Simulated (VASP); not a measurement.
Wanted: the native input for a VASP 6.6.1 run.

* Task: relaxation of cell and atoms
* Functional: PBEsol
* Potentials or basis: VASP PAW PBE potentials, release 64 (Ce, Zn, Ni)
* Cutoff: 600 eV
* k mesh: 5 × 5 × 5
* Occupations: fermi-dirac, width 0.05 eV
* Spin: collinear spin, ferromagnetic start
* Starting moments: [1.0, 0.0, 0.0, 1.0] μB
* Further INCAR settings: ALGO = Normal; EDIFF = 1e-07; IBRION = 2; EDIFFG = -0.02; NSW = 60; ISIF = 3

The structure of CeZn2Ni lies in POSCAR:

```
CeZn2Ni
1.0
    3.8643900000      0.0000000000      0.0000000000
    0.0000000000      3.8643900000      0.0000000000
    0.0000000000      0.0000000000      4.9192680000
Ce Zn Ni
1 2 1
Direct
    0.0000000000      0.0000000000      0.0000000000
    0.0000000000      0.5000000000      0.5000000000
    0.5000000000      0.0000000000      0.5000000000
    0.5000000000      0.5000000000      0.0000000000
```

The cell comes from a database or a generator and needn't be the stable form of this composition.

These files were run (other wordings do the same):

INCAR

```
PREC = Accurate
ENCUT = 600
EDIFF = 1E-7
ISMEAR = -1
SIGMA = 0.05
LREAL = F
LASPH = T
NELM = 150
ALGO = Normal
ISIF = 3
LWAVE = F
LCHARG = F
ISPIN = 2
MAGMOM = 1 0 0 1
LORBIT = 11
LMAXMIX = 6
GGA = PS
IBRION = 2
NSW = 60
EDIFFG = -0.02
```

KPOINTS

```
Automatic mesh
0
Gamma
  5 5 5
```

Potentials or basis: VASP PAW PBE potentials, release 64 (Ce, Zn, Ni).

The run is started by

```console
$ cat potpaw_PBE.64/Ce/POTCAR potpaw_PBE.64/Zn/POTCAR potpaw_PBE.64/Ni/POTCAR > POTCAR
$ mpirun -np 1 vasp_std > vasp.out
```

It gave:

The relaxed volume is 17.45 Å³/atom, the relaxed cell is a = 3.795 Å, b = 3.795 Å, c = 4.846 Å, α = 90.00°, β = 90.00°, γ = 90.00° and the space group after relaxing (to 0.05 Å) is P4/mmm (No. 123). The energy gained by relaxing is 12.0 meV/atom and the ionic steps are 3. The pressure after relaxing is 0.0 GPa, the band gap on the k mesh is none (metal or under the smearing width) and the net moment is 0.00 μB per cell. The valence electrons inside the program's atomic spheres are Ce 9.81; Zn 10.78; Ni 9.24.

Caveat: the magnetic or orbital state may not be the lowest; the PAW data sets were made with another functional, which shifts forces and pressure a little; spin-orbit coupling is left out, which moves the levels of the heavy elements; without U or exact exchange the f levels are misplaced, which can close gaps and shift moments and volumes.

It took 3.2 min on 1 thread of Intel(R) Xeon(R) 6975P-C (Granite Rapids), on a shared host, peak memory 0.3 GiB.
